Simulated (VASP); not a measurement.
# CrRh (P-6m2) in VASP: single point with PBEsol

Aim: the single point of CrRh with PBEsol.

All numbers are computed with VASP 6.6.1; they aren't measurements. Logs are shortened: lines on timing, memory, paths and dates and some standing lists are left out, and cuts for length are marked.

## 1. The cell of the first run

It takes space group P-6m2 (No. 187, hexagonal). Conventional cell: a = 2.673 Å, b = 2.673 Å, c = 4.219 Å, α = 90.00°, β = 90.00°, γ = 120.00°. Within 3.4 Å of Cr (site symmetry -6m2) lie 6 Rh at 2.61 Å and 6 Cr at 2.67 Å. Rh (site symmetry -6m2) has 6 Cr at 2.61 Å and 6 Rh at 2.67 Å within 3.4 Å.

## 2. Single point, PBEsol, non-collinear spin, zero start, spin-orbit coupling

INCAR

```
SYSTEM = CrRh
  ALGO = Normal
  EDIFF = 1E-6
  ENCUT = 520
  GGA = PS
  GGA_COMPAT = .False.
  ISIF = 2
  ISMEAR = -1
  LASPH = .True.
  LCHARG = .True.
  LMAXMIX = 4
  LORBIT = 11
  LORBMOM = .True.
  LREAL = .False.
  LSORBIT = .True.
  LVHAR = .True.
  LWAVE = .False.
  MAGMOM = 0 0 0 0 0 0
  NBANDS = 39
  NELM = 150
  PREC = Accurate
  SIGMA = 0.05
```

KPOINTS

```
k-points
0
Gamma
  9 9 5
  0 0 0
```

POSCAR

```
CrRh
1.0
    2.6729575399      0.0000000000      0.0000000000
   -1.3364787700      2.3148491328      0.0000000000
    0.0000000000      0.0000000000      4.2193860000
Cr Rh
1 1
Direct
    0.6666666700      0.3333333300      0.5000000000
    0.3333333300      0.6666666700      0.0000000000
```

Potentials or basis: VASP PAW PBE potentials, release 64 (Cr_pv, Rh_pv).

On the command line:

```bash
> cat potpaw_PBE.64/Cr_pv/POTCAR potpaw_PBE.64/Rh_pv/POTCAR > POTCAR
> mpirun -np 1 vasp_ncl > vasp.out
```

OUTCAR:

```text
SYSTEM = CrRh
   EDIFF = 1E-6
   ENCUT = 520
   GGA = PS
   ISIF = 2
   ISMEAR = -1
   LASPH = .True.
   LORBIT = 11
   LREAL = .False.
   LSORBIT = .True.
   NELM = 150
   PREC = Accurate

 ion  position               nearest neighbor table
   1  0.667  0.333  0.500-   2 2.61   2 2.61   2 2.61   2 2.61   2 2.61   2 2.61
   2  0.333  0.667  0.000-   1 2.61   1 2.61   1 2.61   1 2.61   1 2.61   1 2.61

  LATTYP: Found a hexagonal cell.
 ALAT       =     2.6729575399
 C/A-ratio  =     1.5785458381

  Lattice vectors:

 A1 = (   2.6729575399,   0.0000000000,   0.0000000000)
 A2 = (  -1.3364787700,   2.3148491328,   0.0000000000)
 A3 = (   0.0000000000,   0.0000000000,   4.2193860000)

Analysis of symmetry for initial positions (statically):
=====================================================================
 Subroutine PRICEL returns:
 Original cell was already a primitive cell.

 Routine SETGRP: Setting up the symmetry group for a
 hexagonal supercell.

 Subroutine GETGRP returns: Found 12 space group operations
 (whereof 12 operations were pure point group operations)
 out of a pool of 24 trial point group operations.

The static configuration has the point symmetry D_3h.

Analysis of symmetry for dynamics (positions and initial velocities):
=====================================================================
 Subroutine PRICEL returns:
 Original cell was already a primitive cell.

 Routine SETGRP: Setting up the symmetry group for a
 hexagonal supercell.

 Subroutine GETGRP returns: Found 12 space group operations
 (whereof 12 operations were pure point group operations)
 out of a pool of 24 trial point group operations.

The dynamic configuration has the point symmetry D_3h.

Analysis of structural, dynamic, and magnetic symmetry:
=====================================================================
 Subroutine PRICEL returns:
 Original cell was already a primitive cell.

 Routine SETGRP: Setting up the symmetry group for a
 hexagonal supercell.

 Subroutine GETGRP returns: Found 12 space group operations
 (whereof 12 operations were pure point group operations)
 out of a pool of 24 trial point group operations.

The overall configuration has the point symmetry D_3h.

 Subroutine INISYM returns: Found 12 space group operations
 (whereof 12 operations are pure point group operations),
 and found     1 'primitive' translations

----------------------------------------------------------------------------------------

                                     Primitive cell

  volume of cell :      26.1074

  direct lattice vectors                    reciprocal lattice vectors
     2.672957540  0.000000000  0.000000000     0.374117428  0.215996798  0.000000000
    -1.336478770  2.314849133  0.000000000     0.000000000  0.431993596  0.000000000
     0.000000000  0.000000000  4.219386000     0.000000000  0.000000000  0.237001308

  length of vectors
     2.672957540  2.672957540  4.219386000     0.431993596  0.431993596  0.237001308

  position of ions in fractional coordinates (direct lattice)
     0.666666670  0.333333330  0.500000000
     0.333333330  0.666666670  0.000000000

  ion indices of the primitive-cell ions
   primitive index   ion index
                 1           1
                 2           2

----------------------------------------------------------------------------------------

 KPOINTS: k-points

Automatic generation of k-mesh.
 Grid dimensions read from file:
 generate k-points for:    9    9    5

 Generating k-lattice:

  Cartesian coordinates                     Fractional coordinates (reciprocal lattice)
     0.041568603  0.023999644  0.000000000     0.111111111 -0.000000000  0.000000000
     0.000000000  0.047999288  0.000000000     0.000000000  0.111111111  0.000000000
[... 96 lines left out ...]
 number of electron      26.9999997 magnetization       0.0000000      0.0000000      0.0000000

 number of electron      26.9999997 magnetization       0.0000000     -0.0000000      0.0000000

 Free energy of the ion-electron system (eV)
  ---------------------------------------------------
  ext. energy  EPLUGINS =         0.00000000
  ---------------------------------------------------
  free energy    TOTEN  =       -18.55140333 eV

  energy without entropy =      -18.52954206  energy(sigma->0) =      -18.54047270

 E-fermi :  10.8559     XC(G=0): -13.8419

 val. band max:       10.8354945275   @ k =  -0.1111   0.0000   0.0000
 cond. band min:      10.8656327680   @ k =   0.3333   0.3333   0.4000
 fundamental gap:      0.0301382405
 Fermi energy:        10.8558987291

 k-point     1 :       0.0000    0.0000    0.0000
  band No.  band energies     occupation
      1     -38.2318      1.00000
      2     -38.2318      1.00000
      3     -34.5709      1.00000
      4     -34.5709      1.00000
      5     -34.2744      1.00000
      6     -34.2744      1.00000
[... 997 lines left out ...]
     38      18.0792      0.00000
     39      22.0948      0.00000

 [... further k-points ...]

------------------------ aborting loop because EDIFF is reached ----------------------------------------

  FORCE on cell =-STRESS in cart. coord.  units (eV):
  Direction    XX          YY          ZZ          XY          YZ          ZX
  --------------------------------------------------------------------------------------
  -------------------------------------------------------------------------------------
  Total       -2.0490646     -2.0490646     -2.1477433      0.0000000      0.0000000      0.0000000
  in kB     -125.7483323   -125.7483323   -131.8041057      0.0000000      0.0000000      0.0000000
  external PRESSURE =    -127.7669234 kB  Pullay stress =       0.0000000 kB

 VOLUME and BASIS-vectors are now :
 -----------------------------------------------------------------------------
  energy-cutoff  :      520.00
  volume of cell :       26.11
      direct lattice vectors                 reciprocal lattice vectors
     2.672957540  0.000000000  0.000000000     0.374117428  0.215996798  0.000000000
    -1.336478770  2.314849133  0.000000000     0.000000000  0.431993596  0.000000000
     0.000000000  0.000000000  4.219386000     0.000000000  0.000000000  0.237001308

 POSITION                                       TOTAL-FORCE (eV/Angst)
 -----------------------------------------------------------------------------------
      1.33648      0.77162      2.10969         0.000000      0.000000      0.000000
     -0.00000      1.54323      0.00000        -0.000000      0.000000      0.000000
 -----------------------------------------------------------------------------------
    total drift:                                0.000006     -0.000003      0.000000

  FREE ENERGIE OF THE ION-ELECTRON SYSTEM (eV)
  ---------------------------------------------------
  free  energy   TOTEN  =       -18.5514033338 eV

  energy  without entropy=      -18.5295420610  energy(sigma->0) =      -18.54047270

 orbital moment (x)

 # of ion     p       d       tot
 ----------------------------------------
  1         0.000  -0.000  -0.000
  2        -0.000   0.000   0.000
 ----------------------------------------
            0.000   0.000   0.000

 orbital moment (y)

 # of ion     p       d       tot
 ----------------------------------------
  1         0.000  -0.000  -0.000
  2         0.000  -0.000  -0.000
 ----------------------------------------
            0.000  -0.000  -0.000

 orbital moment (z)

 # of ion     p       d       tot
 ----------------------------------------
  1         0.000  -0.000  -0.000
  2         0.000  -0.000  -0.000
 ----------------------------------------
            0.000  -0.000  -0.000

 Spin-Orbit-Coupling matrix elements

 Ion:    1  E_soc:     -0.0247112
 l=   1
     0.0000000    -0.0031045    -0.0030969
    -0.0031045     0.0000000    -0.0031045
    -0.0030969    -0.0031045     0.0000000
 l=   2
     0.0000000    -0.0001588     0.0000000    -0.0001588    -0.0010425
    -0.0001588     0.0000000    -0.0005805    -0.0002111    -0.0001588
     0.0000000    -0.0005805     0.0000000    -0.0005805     0.0000000
    -0.0001588    -0.0002111    -0.0005805     0.0000000    -0.0001588
    -0.0010425    -0.0001588     0.0000000    -0.0001588     0.0000000
 l=   3
     0.0000000     0.0000000     0.0000000     0.0000000     0.0000000     0.0000000     0.0000000
     0.0000000     0.0000000     0.0000000     0.0000000     0.0000000     0.0000000     0.0000000
     0.0000000     0.0000000     0.0000000     0.0000000     0.0000000     0.0000000     0.0000000
     0.0000000     0.0000000     0.0000000     0.0000000     0.0000000     0.0000000     0.0000000
     0.0000000     0.0000000     0.0000000     0.0000000     0.0000000     0.0000000     0.0000000
     0.0000000     0.0000000     0.0000000     0.0000000     0.0000000     0.0000000     0.0000000
     0.0000000     0.0000000     0.0000000     0.0000000     0.0000000     0.0000000     0.0000000

 Ion:    2  E_soc:     -0.3028801
 l=   1
     0.0000000    -0.0414020    -0.0413052
    -0.0414020     0.0000000    -0.0414020
    -0.0413052    -0.0414020     0.0000000
 l=   2
     0.0000000    -0.0018460     0.0000000    -0.0018460    -0.0072646
    -0.0018460     0.0000000    -0.0053560    -0.0019701    -0.0018460
     0.0000000    -0.0053560     0.0000000    -0.0053560     0.0000000
    -0.0018460    -0.0019701    -0.0053560     0.0000000    -0.0018460
    -0.0072646    -0.0018460     0.0000000    -0.0018460     0.0000000
 l=   3
     0.0000000     0.0000000     0.0000000     0.0000000     0.0000000     0.0000000     0.0000000
     0.0000000     0.0000000     0.0000000     0.0000000     0.0000000     0.0000000     0.0000000
     0.0000000     0.0000000     0.0000000     0.0000000     0.0000000     0.0000000     0.0000000
     0.0000000     0.0000000     0.0000000     0.0000000     0.0000000     0.0000000     0.0000000
     0.0000000     0.0000000     0.0000000     0.0000000     0.0000000     0.0000000     0.0000000
     0.0000000     0.0000000     0.0000000     0.0000000     0.0000000     0.0000000     0.0000000
     0.0000000     0.0000000     0.0000000     0.0000000     0.0000000     0.0000000     0.0000000

 total charge

# of ion       s       p       d       tot
------------------------------------------
    1        0.386   6.324   4.114  10.824
    2        0.444   6.349   7.089  13.883
--------------------------------------------------
tot          0.830  12.673  11.204  24.707

 magnetization (x)

# of ion       s       p       d       tot
------------------------------------------
    1       -0.000   0.000   0.000   0.000
    2        0.000   0.000  -0.000  -0.000
--------------------------------------------------
tot         -0.000   0.000  -0.000  -0.000

 magnetization (y)

# of ion       s       p       d       tot
------------------------------------------
    1        0.000   0.000  -0.000  -0.000
    2       -0.000   0.000   0.000   0.000
--------------------------------------------------
tot         -0.000   0.000   0.000  -0.000

 magnetization (z)

# of ion       s       p       d       tot
------------------------------------------
    1        0.000   0.000   0.000   0.000
    2        0.000  -0.000   0.000   0.000
--------------------------------------------------
tot          0.000   0.000   0.000   0.000
```

Run time: 1.9 min. Hardware: 1 thread of Intel Xeon Platinum 8488C (Sapphire Rapids), shared host; peak memory 0.24 GiB.

Results:

```yaml
Free_energy: -18.5514 eV
Pressure: -12.8 GPa
Net_moment: 0.00 μB per cell
Valence_electrons_inside_the_program's_atomic_spheres: Cr 10.82; Rh 13.88
```

Stress tensor (GPa, compression positive):
```
-12.57   0.00   0.00
  0.00 -12.57   0.00
  0.00   0.00 -13.18
```

Moments on the atoms (μB; x, y, z):
```
Cr  0.00 0.00 0.00
Rh  0.00 0.00 0.00
```

Caveat: the cell stands under tension; the PAW data sets were made with another functional, which shifts forces and pressure a little.
